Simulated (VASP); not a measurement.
# HgPd (P4/mmm) in VASP: further runs

HgPd is run at these levels: PBEsol; tasks: single point.

All numbers are computed with VASP 6.6.1; they aren't measurements. Logs are shortened: lines on timing, memory, paths and dates and some standing lists are left out, and cuts for length are marked.

**1. The cell of the first run**

It takes space group P4/mmm (No. 123, tetragonal). The conventional cell has a = 3.107 Å, b = 3.107 Å, c = 3.863 Å, α = 90.00°, β = 90.00°, γ = 90.00°. Within 3.9 Å of Hg (site symmetry 4/mmm) lie 8 Pd at 2.93 Å and 6 Hg at 3.11 to 3.86 Å. Within 3.9 Å of Pd (site symmetry 4/mmm) lie 8 Hg at 2.93 Å and 6 Pd at 3.11 to 3.86 Å.

**2. Single point, PBEsol (18.64 Å³/atom)**

File INCAR:

```
SYSTEM = HgPd
PREC = Accurate
ENCUT = 540
EDIFF = 1E-6
ISMEAR = 0
SIGMA = 0.1
LREAL = .False.
LASPH = .True.
NELM = 120
ALGO = Normal
ISIF = 2
LWAVE = .False.
LCHARG = .False.
GGA = PS
NBANDS = 26
GGA_COMPAT = .False.
```

File KPOINTS:

```
regular mesh
0
Gamma
  14 14 12
  0 0 0
```

File POSCAR:

```
HgPd
1.0
    3.1066804918      0.0000000000      0.0000000000
    0.0000000000      3.1066804918      0.0000000000
    0.0000000000      0.0000000000      3.8630051106
Hg Pd
1 1
Direct
    0.0000000000      0.0000000000      0.0000000000
    0.5000000000      0.5000000000      0.5000000000
```

Potentials or basis: VASP PAW PBE potentials, release 64 (Hg_sv_GW, Pd_sv_GW).

The run is started by

```
cat potpaw_PBE.64/Hg_sv_GW/POTCAR potpaw_PBE.64/Pd_sv_GW/POTCAR > POTCAR
mpirun -np 1 vasp_std > vasp.out
```

OUTCAR:

```text
SYSTEM = HgPd
   PREC = Accurate
   ENCUT = 540
   EDIFF = 1E-6
   ISMEAR = 0
   LREAL = .False.
   LASPH = .True.
   NELM = 120
   ISIF = 2
   GGA = PS

 ion  position               nearest neighbor table
   1  0.000  0.000  0.000-   2 2.93   2 2.93   2 2.93   2 2.93   2 2.93   2 2.93   2 2.93   2 2.93

   2  0.500  0.500  0.500-   1 2.93   1 2.93   1 2.93   1 2.93   1 2.93   1 2.93   1 2.93   1 2.93

  LATTYP: Found a simple tetragonal cell.
 ALAT       =     3.1066804918
 C/A-ratio  =     1.2434510471

  Lattice vectors:

 A1 = (   3.1066804918,   0.0000000000,   0.0000000000)
 A2 = (   0.0000000000,   3.1066804918,   0.0000000000)
 A3 = (   0.0000000000,   0.0000000000,   3.8630051106)

Analysis of symmetry for initial positions (statically):
=====================================================================
 Subroutine PRICEL returns:
 Original cell was already a primitive cell.

 Routine SETGRP: Setting up the symmetry group for a
 simple tetragonal supercell.

 Subroutine GETGRP returns: Found 16 space group operations
 (whereof 16 operations were pure point group operations)
 out of a pool of 16 trial point group operations.

The static configuration has the point symmetry D_4h.

Analysis of symmetry for dynamics (positions and initial velocities):
=====================================================================
 Subroutine PRICEL returns:
 Original cell was already a primitive cell.

 Routine SETGRP: Setting up the symmetry group for a
 simple tetragonal supercell.

 Subroutine GETGRP returns: Found 16 space group operations
 (whereof 16 operations were pure point group operations)
 out of a pool of 16 trial point group operations.

The dynamic configuration has the point symmetry D_4h.

 Subroutine INISYM returns: Found 16 space group operations
 (whereof 16 operations are pure point group operations),
 and found     1 'primitive' translations

----------------------------------------------------------------------------------------

                                     Primitive cell

  volume of cell :      37.2837

  direct lattice vectors                    reciprocal lattice vectors
     3.106680492  0.000000000  0.000000000     0.321886980  0.000000000  0.000000000
     0.000000000  3.106680492  0.000000000     0.000000000  0.321886980  0.000000000
     0.000000000  0.000000000  3.863005111     0.000000000  0.000000000  0.258865824

  length of vectors
[... 80 lines left out ...]
   ENCUT  =  540.0 eV  39.69 Ry    6.30 a.u.   5.89  5.89  7.32*2*pi/ulx,y,z
   NELM   =    120;   NELMIN=  2; NELMDL= -5     # of ELM steps
   EDIFF  = 0.1E-05   stopping-criterion for ELM
   LREAL  =      F    real-space projection
   EDIFFG = 0.1E-04   stopping-criterion for IOM
   NSW    =      0    number of steps for IOM
   IBRION =     -1    ionic relax: 0-MD 1-quasi-New 2-CG
   NFREE  =      0    steps in history (QN), initial steepest desc. (CG)
   ISIF   =      2    stress and relaxation
   ISYM   =      2    0-nonsym 1-usesym 2-fastsym
   POTIM  = 0.5000    time-step for ionic-motion
   TEBEG  =    0.0;   TEEND  =   0.0 temperature during run
   PSTRESS=    0.0 pullay stress
   NELECT =      38.0000    total number of electrons
   NUPDOWN=      -1.0000    fix difference up-down
   EMIN   =  10.00;   EMAX   =-10.00  energy-range for DOS
   EFERMI =   0.00;   METHOD = LEGACY
   ISMEAR =     0;   SIGMA  =   0.10  broadening in eV -4-tet -1-fermi 0-gaus
   EFERMI_NEDOS =   21; number of points for ismear=-14 and -15
   IALGO  =     38    algorithm
   IMIX   =      4    mixing-type and parameters
     AMIX     =   0.40;   BMIX     =  1.00
     AMIX_MAG =   1.60;   BMIX_MAG =  1.00
  volume/ion in A,a.u.               =      18.64       125.80
  Fermi-wavevector in a.u.,A,eV,Ry     =   1.647517  3.113355 36.930455  2.714312
  Thomas-Fermi vector in A             =   2.736962
   LORBIT       =      0    0 simple, 1 ext, 2 COOP (PROOUT), +10 PAW based schemes
   GGA     = PS    functional components
   LHFCALC =     F    Hartree Fock is set to
   AEXX    =    0.0000 exact exchange contribution
   IVDW    =     0    specifies the selected vdW correction
   LEPSILON=     F    determine dielectric tensor
   LRPA    =     F    only Hartree local field effects (RPA)
 non-spin polarized calculation
 Gauss-broadening in eV      SIGMA  =   0.10
  energy-cutoff  :      540.00
  volume of cell :       37.28
 maximum number of plane-waves:      1104
 NGX is ok and might be reduce to    24
   NGX = 11   NGY = 11   NGZ = 15

 number of electron      38.0000015 magnetization

 Free energy of the ion-electron system (eV)
  ---------------------------------------------------
  ext. energy  EPLUGINS =         0.00000000
  ---------------------------------------------------
  free energy    TOTEN  =        -5.46446616 eV

  energy without entropy =       -5.46149579  energy(sigma->0) =       -5.46298097

 E-fermi :   7.1566     XC(G=0): -12.6245

 val. band max:        7.1558873855   @ k =   0.3571   0.0714   0.4167
 cond. band min:       7.1572775021   @ k =   0.2857   0.2857   0.5000
 fundamental gap:      0.0013901166
 Fermi energy:         7.1566308553

 k-point     1 :       0.0000    0.0000    0.0000
  band No.  band energies     occupation
      1    -107.9554      2.00000
      2     -76.7346      2.00000
      3     -56.2346      2.00000
      4     -56.2346      2.00000
      5     -56.2214      2.00000
      6     -42.5269      2.00000
[... 685 lines left out ...]
     25      19.5343      0.00000
     26      19.8938      0.00000

 [... further k-points ...]

------------------------ aborting loop because EDIFF is reached ----------------------------------------

  FORCE on cell =-STRESS in cart. coord.  units (eV):
  Direction    XX          YY          ZZ          XY          YZ          ZX
  --------------------------------------------------------------------------------------
  -------------------------------------------------------------------------------------
  Total       -2.7583048     -2.7583048     -2.7611915      0.0000000      0.0000000     -0.0000000
  in kB     -118.5316600   -118.5316600   -118.6557107      0.0000000      0.0000000     -0.0000000
  external PRESSURE =    -118.5730102 kB  Pullay stress =       0.0000000 kB

 VOLUME and BASIS-vectors are now :
 -----------------------------------------------------------------------------
  energy-cutoff  :      540.00
  volume of cell :       37.28
      direct lattice vectors                 reciprocal lattice vectors
     3.106680492  0.000000000  0.000000000     0.321886980  0.000000000  0.000000000
     0.000000000  3.106680492  0.000000000     0.000000000  0.321886980  0.000000000
     0.000000000  0.000000000  3.863005111     0.000000000  0.000000000  0.258865824

 POSITION                                       TOTAL-FORCE (eV/Angst)
 -----------------------------------------------------------------------------------
      0.00000      0.00000      0.00000         0.000000      0.000000      0.000000
      1.55334      1.55334      1.93150         0.000000      0.000000      0.000000
 -----------------------------------------------------------------------------------
    total drift:                                0.000000      0.000000     -0.000000

  FREE ENERGIE OF THE ION-ELECTRON SYSTEM (eV)
  ---------------------------------------------------
  free  energy   TOTEN  =        -5.4644661555 eV

  energy  without entropy=       -5.4614957893  energy(sigma->0) =       -5.46298097
```

stdout:

```text
POSCAR found type information on POSCAR HgPd
 POSCAR found :  2 types and       2 ions
 scaLAPACK will be used
 -----------------------------------------------------------------------------
|                                                                             |
|                                                                             |
|     You enforced a specific xc type in the INCAR file but a different       |
|     I HOPE YOU KNOW WHAT YOU ARE DOING!                                     |
|                                                                             |
 -----------------------------------------------------------------------------

 LDA part: xc-table for (Slater+PW92), standard interpolation
 POSCAR, INCAR and KPOINTS ok, starting setup
 FFT: planning ... GRIDC
 FFT: planning ... GRID_SOFT
 FFT: planning ... GRID
 WAVECAR not read
 entering main loop
```

Wall time 80 s (1 thread of Intel Xeon 6975P-C (Granite Rapids), shared host); peak memory 0.44 GiB.

What came out:

```yaml
Free_energy: -5.4645 eV
Pressure: -11.9 GPa
Band_gap_on_the_k_mesh: zero (bands 19 and 20 overlap by 3.40 eV)
```

Levels at points of the mesh, in eV from the Fermi level:
| k point | band 16 | band 17 | band 18 | band 19 | band 20 | band 21 | band 22 | band 23 |
| --- | --- | --- | --- | --- | --- | --- | --- | --- |
| (0.00, 0.00, 0.00) | -2.50 | -1.39 | -1.39 | -1.22 | 2.42 | 7.25 | 7.94 | 7.94 |
| (0.50, 0.00, 0.00) | -3.09 | -3.01 | -2.12 | -1.72 | 0.23 | 9.02 | 9.27 | 10.15 |
| (0.50, 0.50, 0.00) | -1.60 | -1.60 | -0.73 | 0.21 | 0.21 | 2.65 | 5.82 | 9.61 |
| (0.00, 0.00, 0.50) | -3.32 | -2.06 | -2.06 | -1.72 | -1.34 | 11.99 | 11.99 | 13.48 |
| (0.50, 0.00, 0.50) | -1.56 | -1.38 | -1.23 | -1.20 | -0.56 | 1.53 | 3.94 | 13.10 |
| (0.50, 0.50, 0.50) | -3.54 | -1.51 | -0.72 | 1.22 | 5.05 | 5.05 | 6.03 | 6.03 |

Caveat: the cell stands under tension; the PAW data sets were made with another functional, which shifts forces and pressure a little; spin-orbit coupling is left out, which moves the levels of the heavy elements.

**3. Single point, PBEsol (16.44 Å³/atom)**

This run uses another cell than the first one, of 16.44 Å³/atom.

INCAR: that of step 2 with these lines changed.

```diff
@@ -12,4 +12,6 @@
 LWAVE = .False.
-LCHARG = .False.
+LCHARG = .True.
 GGA = PS
+LELF = .True.
+LVHAR = .True.
 NBANDS = 26
```

KPOINTS is that of step 2.

File POSCAR:

```
HgPd
1.0
    2.9791310426      0.0000000000      0.0000000000
    0.0000000000      2.9791310426      0.0000000000
    0.0000000000      0.0000000000      3.7044036123
Hg Pd
1 1
Direct
    0.0000000000      0.0000000000      0.0000000000
    0.5000000000      0.5000000000      0.5000000000
```

Potentials or basis: VASP PAW PBE potentials, release 64 (Hg_sv_GW, Pd_sv_GW).

The run is started by

```
cat potpaw_PBE.64/Hg_sv_GW/POTCAR potpaw_PBE.64/Pd_sv_GW/POTCAR > POTCAR
mpirun -np 1 vasp_std > vasp.out
```

OUTCAR:

```text
SYSTEM = HgPd
   PREC = Accurate
   ENCUT = 540
   EDIFF = 1E-6
   ISMEAR = 0
   LREAL = .False.
   LASPH = .True.
   NELM = 120
   ISIF = 2
   GGA = PS

 ion  position               nearest neighbor table
   1  0.000  0.000  0.000-   2 2.81   2 2.81   2 2.81   2 2.81   2 2.81   2 2.81   2 2.81   2 2.81

   2  0.500  0.500  0.500-   1 2.81   1 2.81   1 2.81   1 2.81   1 2.81   1 2.81   1 2.81   1 2.81

  LATTYP: Found a simple tetragonal cell.
 ALAT       =     2.9791310426
 C/A-ratio  =     1.2434510464

  Lattice vectors:

[... 885 lines left out ...]

  FORCE on cell =-STRESS in cart. coord.  units (eV):
  Direction    XX          YY          ZZ          XY          YZ          ZX
  --------------------------------------------------------------------------------------
  -------------------------------------------------------------------------------------
  Total        0.7298435      0.7298435      0.7328033      0.0000000      0.0000000      0.0000000
  in kB       35.5666390     35.5666390     35.7108758      0.0000000      0.0000000      0.0000000
  external PRESSURE =      35.6147179 kB  Pullay stress =       0.0000000 kB

 VOLUME and BASIS-vectors are now :
 -----------------------------------------------------------------------------
  energy-cutoff  :      540.00
  volume of cell :       32.88
      direct lattice vectors                 reciprocal lattice vectors
     2.979131043  0.000000000  0.000000000     0.335668349  0.000000000  0.000000000
     0.000000000  2.979131043  0.000000000     0.000000000  0.335668349  0.000000000
     0.000000000  0.000000000  3.704403612     0.000000000  0.000000000  0.269948986

 POSITION                                       TOTAL-FORCE (eV/Angst)
 -----------------------------------------------------------------------------------
      0.00000      0.00000      0.00000         0.000000      0.000000      0.000000
      1.48957      1.48957      1.85220         0.000000      0.000000      0.000000
 -----------------------------------------------------------------------------------
    total drift:                                0.000000      0.000000     -0.000000

  FREE ENERGIE OF THE ION-ELECTRON SYSTEM (eV)
  ---------------------------------------------------
  free  energy   TOTEN  =        -5.5712751084 eV

  energy  without entropy=       -5.5691687419  energy(sigma->0) =       -5.57022193
```

stdout:

```text
POSCAR found type information on POSCAR HgPd
 POSCAR found :  2 types and       2 ions
 scaLAPACK will be used
 -----------------------------------------------------------------------------
|                                                                             |
|                                                                             |
|     You enforced a specific xc type in the INCAR file but a different       |
|     I HOPE YOU KNOW WHAT YOU ARE DOING!                                     |
|                                                                             |
 -----------------------------------------------------------------------------

 LDA part: xc-table for (Slater+PW92), standard interpolation
 POSCAR, INCAR and KPOINTS ok, starting setup
 FFT: planning ... GRIDC
 FFT: planning ... GRID_SOFT
 FFT: planning ... GRID
 WAVECAR not read
 entering main loop
```

It took 2 min on 1 thread of Intel Xeon 6975P-C (Granite Rapids), shared host; peak memory 0.41 GiB.

What came out:

- Free energy: -5.5713 eV
- Pressure: 3.6 GPa
- Band gap on the k mesh: zero (bands 19 and 20 overlap by 4.04 eV)

Levels at points of the mesh, in eV from the Fermi level:
```
           k point  band 17  band 18  band 19  band 20  band 21  band 22
(0.00, 0.00, 0.00)    -1.53    -1.53    -1.38     2.35     8.34     8.34
(0.50, 0.00, 0.00)    -3.56    -2.54    -2.04     0.30     9.90    10.25
(0.50, 0.50, 0.00)    -1.69    -0.80    -0.11    -0.11     3.48     6.71
(0.00, 0.00, 0.50)    -2.46    -2.46    -2.05    -1.56    13.05    13.05
(0.50, 0.00, 0.50)    -1.70    -1.52    -1.38    -0.99     2.10     4.65
(0.50, 0.50, 0.50)    -1.78    -0.79     1.80     5.48     5.48     6.54
```

Caveat: the cell stands under pressure; the PAW data sets were made with another functional, which shifts forces and pressure a little; spin-orbit coupling is left out, which moves the levels of the heavy elements.
